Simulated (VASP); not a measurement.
# TaO3 (Pm-3m) in VASP: a series of runs

The runs below take TaO3 through single point, relaxation of cell and atoms, with r2SCAN.

All numbers are computed with VASP 6.6.1; they aren't measurements. Logs are shortened: lines on timing, memory, paths and dates and some standing lists are left out, and cuts for length are marked.

### 1 The cell of the first run

Symmetry: Pm-3m, No. 221, cubic system. Conventional cell: a = 3.960 Å, b = 3.960 Å, c = 3.960 Å, α = 90.00°, β = 90.00°, γ = 90.00°. Ta (site symmetry m-3m) has 6 O at 1.98 Å within 2.6 Å. Within 2.6 Å of O (site symmetry 4/mmm) lie 2 Ta at 1.98 Å.

### 2 Single point, r2SCAN, collinear spin, ferromagnetic start

Contents of POSCAR:

```
TaO3
1.0
    3.9603443700      0.0000000000      0.0000000000
    0.0000000000      3.9603443700      0.0000000000
    0.0000000000      0.0000000000      3.9603443700
Ta O
1 3
Direct
    0.5000000000      0.5000000000      0.5000000000
    0.0000000000      0.5000000000      0.5000000000
    0.5000000000      0.5000000000      0.0000000000
    0.5000000000      0.0000000000      0.5000000000
```

Contents of INCAR.step1:

```
SYSTEM = TaO3
PREC = Accurate
ENCUT = 520
ISMEAR = 0
SIGMA = 0.1
LREAL = .False.
LASPH = .True.
NELM = 150
ISPIN = 2
MAGMOM = 0 0.39 0.39 0.39
LMAXMIX = 4
NBANDS = 26
GGA = PE
ALGO = Normal
EDIFF = 1E-4
LWAVE = .True.
LCHARG = .False.
```

Contents of INCAR.step2:

```
SYSTEM = TaO3
PREC = Accurate
ENCUT = 520
EDIFF = 1E-6
ISMEAR = 0
SIGMA = 0.1
LREAL = .False.
LASPH = .True.
NELM = 150
ALGO = Normal
ISIF = 2
LWAVE = .False.
LCHARG = .False.
ISPIN = 2
MAGMOM = 0 0.39 0.39 0.39
LORBIT = 11
LMAXMIX = 4
METAGGA = R2SCAN
LMIXTAU = .True.
NBANDS = 26
ISTART = 1
```

Contents of KPOINTS:

```
regular mesh
0
Gamma
  12 12 12
  0 0 0
```

Potentials or basis: VASP PAW PBE potentials, release 64 (Ta_pv, O).

Launch:

```console
> cat potpaw_PBE.64/Ta_pv/POTCAR potpaw_PBE.64/O/POTCAR > POTCAR
> cp INCAR.step1 INCAR
> mpirun -np 1 vasp_std > vasp.out
> cp INCAR.step2 INCAR
> mpirun -np 1 vasp_std > vasp.out
```

OUTCAR:

```text
SYSTEM = TaO3
   PREC = Accurate
   ENCUT = 520
   EDIFF = 1E-6
   ISMEAR = 0
   LREAL = .False.
   LASPH = .True.
   NELM = 150
   ISIF = 2
   ISPIN = 2
   LORBIT = 11
   METAGGA = R2SCAN
   ISTART = 1

 ion  position               nearest neighbor table
   1  0.500  0.500  0.500-   2 1.98   3 1.98   4 1.98   3 1.98   4 1.98   2 1.98
   2  0.000  0.500  0.500-   1 1.98   1 1.98
   3  0.500  0.500  0.000-   1 1.98   1 1.98
   4  0.500  0.000  0.500-   1 1.98   1 1.98

  LATTYP: Found a simple cubic cell.
 ALAT       =     3.9603443700

  Lattice vectors:

 A1 = (   3.9603443700,   0.0000000000,   0.0000000000)
 A2 = (   0.0000000000,   3.9603443700,   0.0000000000)
 A3 = (   0.0000000000,   0.0000000000,   3.9603443700)

Analysis of symmetry for initial positions (statically):
=====================================================================
 Subroutine PRICEL returns:
 Original cell was already a primitive cell.

 Routine SETGRP: Setting up the symmetry group for a
 simple cubic supercell.

 Subroutine GETGRP returns: Found 48 space group operations
 (whereof 48 operations were pure point group operations)
 out of a pool of 48 trial point group operations.

The static configuration has the point symmetry O_h .

Analysis of symmetry for dynamics (positions and initial velocities):
=====================================================================
 Subroutine PRICEL returns:
 Original cell was already a primitive cell.

 Routine SETGRP: Setting up the symmetry group for a
 simple cubic supercell.

 Subroutine GETGRP returns: Found 48 space group operations
 (whereof 48 operations were pure point group operations)
 out of a pool of 48 trial point group operations.

The dynamic configuration has the point symmetry O_h .

Analysis of structural, dynamic, and magnetic symmetry:
=====================================================================
 Subroutine PRICEL returns:
 Original cell was already a primitive cell.

 Routine SETGRP: Setting up the symmetry group for a
 simple cubic supercell.

 Subroutine GETGRP returns: Found 48 space group operations
 (whereof 48 operations were pure point group operations)
 out of a pool of 48 trial point group operations.

The overall configuration has the point symmetry O_h .

 Subroutine INISYM returns: Found 48 space group operations
 (whereof 48 operations are pure point group operations),
 and found     1 'primitive' translations

----------------------------------------------------------------------------------------

                                     Primitive cell

  volume of cell :      62.1153

  direct lattice vectors                    reciprocal lattice vectors
     3.960344370  0.000000000  0.000000000     0.252503294  0.000000000  0.000000000
     0.000000000  3.960344370  0.000000000     0.000000000  0.252503294  0.000000000
     0.000000000  0.000000000  3.960344370     0.000000000  0.000000000  0.252503294

  length of vectors
     3.960344370  3.960344370  3.960344370     0.252503294  0.252503294  0.252503294

  position of ions in fractional coordinates (direct lattice)
     0.500000000  0.500000000  0.500000000
     0.000000000  0.500000000  0.500000000
     0.500000000  0.500000000  0.000000000
     0.500000000  0.000000000  0.500000000

  ion indices of the primitive-cell ions
   primitive index   ion index
                 1           1
                 2           2
                 3           3
                 4           4

----------------------------------------------------------------------------------------

 KPOINTS: regular mesh

Automatic generation of k-mesh.
 Grid dimensions read from file:
 generate k-points for:   12   12   12

 Generating k-lattice:

  Cartesian coordinates                     Fractional coordinates (reciprocal lattice)
     0.021041941  0.000000000  0.000000000     0.083333333  0.000000000  0.000000000
     0.000000000  0.021041941  0.000000000     0.000000000  0.083333333  0.000000000
     0.000000000  0.000000000  0.021041941     0.000000000  0.000000000  0.083333333

  Length of vectors
     0.021041941  0.021041941  0.021041941

  Shift w.r.t. Gamma in fractional coordinates (k-lattice)
     0.000000000  0.000000000  0.000000000

 Subroutine IBZKPT returns following result:
 ===========================================

 Found     84 irreducible k-points:

 Following reciprocal coordinates:
            Coordinates               Weight
  0.000000  0.000000  0.000000      1.000000
  0.083333  0.000000  0.000000      6.000000
  0.166667  0.000000  0.000000      6.000000
  0.250000  0.000000  0.000000      6.000000
  0.333333  0.000000  0.000000      6.000000
  0.416667  0.000000  0.000000      6.000000
[... 16 lines left out ...]
  0.333333  0.333333  0.000000     12.000000
  0.416667  0.333333  0.000000     24.000000
 [... further k-points ...]
   k-points           NKPTS =     84   k-points in BZ     NKDIM =     84   number of bands    NBANDS=     26
   number of dos      NEDOS =    301   number of ions     NIONS =      4
   total plane-waves  NPLWV =  27000
   dimension x,y,z NGX =    30 NGY =   30 NGZ =   30
   dimension x,y,z NGXF=    60 NGYF=   60 NGZF=   60
   ions per type =               1   3
   NGX,Y,Z   is equivalent  to a cutoff of  12.59, 12.59, 12.59 a.u.
   NGXF,Y,Z  is equivalent  to a cutoff of  25.19, 25.19, 25.19 a.u.
 SYSTEM =  TaO3
   PREC   = accura    normal or accurate (medium, high low for compatibility)
   ISTART =      1    job   : 0-new  1-cont  2-samecut
   ICHARG =      0    charge: 1-file 2-atom 10-const
   ISPIN  =      2    spin polarized calculation?
   LNONCOLLINEAR =      F non collinear calculations
   LSORBIT =      F    spin-orbit coupling
   LASPH  =      T    aspherical Exc in radial PAW
   ENCUT  =  520.0 eV  38.22 Ry    6.18 a.u.   7.36  7.36  7.36*2*pi/ulx,y,z
   NELM   =    150;   NELMIN=  2; NELMDL=  0     # of ELM steps
   EDIFF  = 0.1E-05   stopping-criterion for ELM
   LREAL  =      F    real-space projection
   EDIFFG = 0.1E-04   stopping-criterion for IOM
   NSW    =      0    number of steps for IOM
   IBRION =     -1    ionic relax: 0-MD 1-quasi-New 2-CG
   NFREE  =      0    steps in history (QN), initial steepest desc. (CG)
   ISIF   =      2    stress and relaxation
   ISYM   =      2    0-nonsym 1-usesym 2-fastsym
   POTIM  = 0.5000    time-step for ionic-motion
   TEBEG  =    0.0;   TEEND  =   0.0 temperature during run
   PSTRESS=    0.0 pullay stress
   NELECT =      29.0000    total number of electrons
   NUPDOWN=      -1.0000    fix difference up-down
   EMIN   =  10.00;   EMAX   =-10.00  energy-range for DOS
   EFERMI =   0.00;   METHOD = LEGACY
   ISMEAR =     0;   SIGMA  =   0.10  broadening in eV -4-tet -1-fermi 0-gaus
   EFERMI_NEDOS =   21; number of points for ismear=-14 and -15
   IALGO  =     38    algorithm
   IMIX   =      4    mixing-type and parameters
     AMIX     =   0.40;   BMIX     =  1.00
     AMIX_MAG =   1.60;   BMIX_MAG =  1.00
  volume/ion in A,a.u.               =      15.53       104.79
  Fermi-wavevector in a.u.,A,eV,Ry     =   1.270012  2.399975 21.945257  1.612931
  Thomas-Fermi vector in A             =   2.403022
   LORBIT       =     11    0 simple, 1 ext, 2 COOP (PROOUT), +10 PAW based schemes
   METAGGA = R2SCAN    functional components
   LHFCALC =     F    Hartree Fock is set to
   AEXX    =    0.0000 exact exchange contribution
   IVDW    =     0    specifies the selected vdW correction
   LEPSILON=     F    determine dielectric tensor
   LRPA    =     F    only Hartree local field effects (RPA)
 spin polarized calculation
 Gauss-broadening in eV      SIGMA  =   0.10
  energy-cutoff  :      520.00
  volume of cell :       62.12
 maximum number of plane-waves:      1743
 NGX is ok and might be reduce to    30
   NGX = 15   NGY = 15   NGZ = 15

 number of electron      28.9999984 magnetization       0.9999983

 Free energy of the ion-electron system (eV)
  ---------------------------------------------------
  ext. energy  EPLUGINS =         0.00000000
  ---------------------------------------------------
  free energy    TOTEN  =       -76.11694811 eV

  energy without entropy =      -76.11076630  energy(sigma->0) =      -76.11385720

 E-fermi :  -1.1269     XC(G=0):  -9.7180

 val. band max:       -1.1284909850   @ k =   0.4167   0.2500   0.2500
 cond. band min:      -1.1243625788   @ k =   0.3333   0.2500   0.2500
 fundamental gap:      0.0041284062
 Fermi energy:        -1.1268799568

 spin component 1

 k-point     1 :       0.0000    0.0000    0.0000
  band No.  band energies     occupation
      1     -36.1193      1.00000
      2     -36.1193      1.00000
      3     -36.1193      1.00000
      4     -20.0411      1.00000
      5     -19.4131      1.00000
      6     -19.4131      1.00000
[... 18 lines left out ...]
     25      15.7782      0.00000
     26      15.7782      0.00000
[... 644 lines left out ...]
      4     -19.6160      1.00000
      5     -18.7329      1.00000
      6     -18.5015      1.00000
[... 18 lines left out ...]
     25      14.5785      0.00000
     26      15.1908      0.00000

 [... further k-points ...]

 spin component 2

 k-point     1 :       0.0000    0.0000    0.0000
  band No.  band energies     occupation
      1     -36.2267      1.00000
      2     -36.2267      1.00000
      3     -36.2267      1.00000
      4     -19.3409      1.00000
      5     -18.6673      1.00000
      6     -18.6673      1.00000
[... 18 lines left out ...]
     25      16.0284      0.00000
     26      16.0284      0.00000
[... 644 lines left out ...]
      4     -18.8851      1.00000
      5     -17.9622      1.00000
      6     -17.7178      1.00000
[... 18 lines left out ...]
     25      14.5882      0.00000
     26      15.3115      0.00000

 [... further k-points ...]
[... 5 lines left out ...]
  --------------------------------------------------------------------------------------
  -------------------------------------------------------------------------------------
  Total       -1.6125722     -1.6125722     -1.6125722      0.0000000     -0.0000000      0.0000000
  in kB      -41.5940190    -41.5940190    -41.5940190      0.0000000     -0.0000000      0.0000000
  external PRESSURE =     -41.5940190 kB  Pullay stress =       0.0000000 kB

 VOLUME and BASIS-vectors are now :
 -----------------------------------------------------------------------------
  energy-cutoff  :      520.00
  volume of cell :       62.12
      direct lattice vectors                 reciprocal lattice vectors
     3.960344370  0.000000000  0.000000000     0.252503294  0.000000000  0.000000000
     0.000000000  3.960344370  0.000000000     0.000000000  0.252503294  0.000000000
     0.000000000  0.000000000  3.960344370     0.000000000  0.000000000  0.252503294

 POSITION                                       TOTAL-FORCE (eV/Angst)
 -----------------------------------------------------------------------------------
      1.98017      1.98017      1.98017         0.000000      0.000000      0.000000
      0.00000      1.98017      1.98017         0.000000      0.000000      0.000000
      1.98017      1.98017      0.00000         0.000000      0.000000      0.000000
      1.98017      0.00000      1.98017         0.000000      0.000000      0.000000
 -----------------------------------------------------------------------------------
    total drift:                                0.000000      0.000000     -0.000000

  FREE ENERGIE OF THE ION-ELECTRON SYSTEM (eV)
  ---------------------------------------------------
  free  energy   TOTEN  =       -76.1169481084 eV

  energy  without entropy=      -76.1107663007  energy(sigma->0) =      -76.11385720

 total charge

# of ion       s       p       d       tot
------------------------------------------
    1        0.360   6.361   2.000   8.721
    2        1.582   3.450   0.000   5.031
    3        1.582   3.450   0.000   5.031
    4        1.582   3.450   0.000   5.031
--------------------------------------------------
tot          5.105  16.709   2.000  23.815

 magnetization (x)

# of ion       s       p       d       tot
------------------------------------------
    1       -0.006  -0.009  -0.128  -0.144
    2        0.006   0.329   0.000   0.335
    3        0.006   0.329   0.000   0.335
    4        0.006   0.329   0.000   0.335
--------------------------------------------------
tot          0.012   0.978  -0.128   0.862
```

Wall time 11 min (1 thread of AMD EPYC 7R13 (Zen 3), shared host); peak memory 0.3 GiB.

Results:

- Free energy: -76.1169 eV
- Pressure: -4.2 GPa
- Band gap on the k mesh: zero (filled and empty bands overlap)
- Net moment: 1.00 μB per cell
- Site moments: Ta -0.14; O +0.34 μB
- Valence electrons inside the program's atomic spheres: Ta 8.72; O 5.03

Caveat: the cell stands under tension; the PAW data sets were made with another functional, which shifts forces and pressure a little; spin-orbit coupling is left out, which moves the levels of the heavy elements.

[end of part 1 of 2]

The gap in the log of VASP goes by the Fermi energy; the results here count the filled bands.